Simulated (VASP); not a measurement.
## Si: density of states with PBE

The system is Si.

```
Si
1.0
    -3.34576    3.34576    1.93051
     3.34576   -3.34576    1.93051
     3.34576    3.34576   -1.93051
Si
4
Cartesian
  1.1952 1.1952 0.0000
  2.1506 2.1506 1.9305
  2.1506 -2.1506 1.9305
  -2.1506 2.1506 1.9305
```

| Quantity | Value |
| --- | --- |
| Program | VASP 6.6.1 |
| Task | density of states |
| Functional | PBE |
| Potentials or basis | VASP PAW PBE potentials, release 64 (Si) |
| Cutoff | 520 eV |
| k mesh | 10 × 10 × 10 |
| Occupations | gaussian, width 0.01 eV |
| Spin | no spin polarisation |
| Dipole correction | no |
| k mesh for the DOS | 15 × 15 × 15 |
| Occupations for the DOS | tetrahedron |
| Further INCAR settings | ALGO = Normal; EDIFF = 1e-06 |

The valence electrons inside the program's atomic spheres are Si 1.67.

Levels at points of the mesh, in eV from the valence-band top:
```tsv
k point	band 5	band 6	band 7	band 8	band 9	band 10	band 11	band 12
(0.00, 0.00, 0.00)	-3.65	-1.40	-1.40	-0.50	1.50	1.61	1.61	2.38
```

It took 3.4 min on 1 thread of AMD EPYC 9R45 96-Core Processor (Zen 5), with other jobs on the host, peak memory 0.35 GiB.
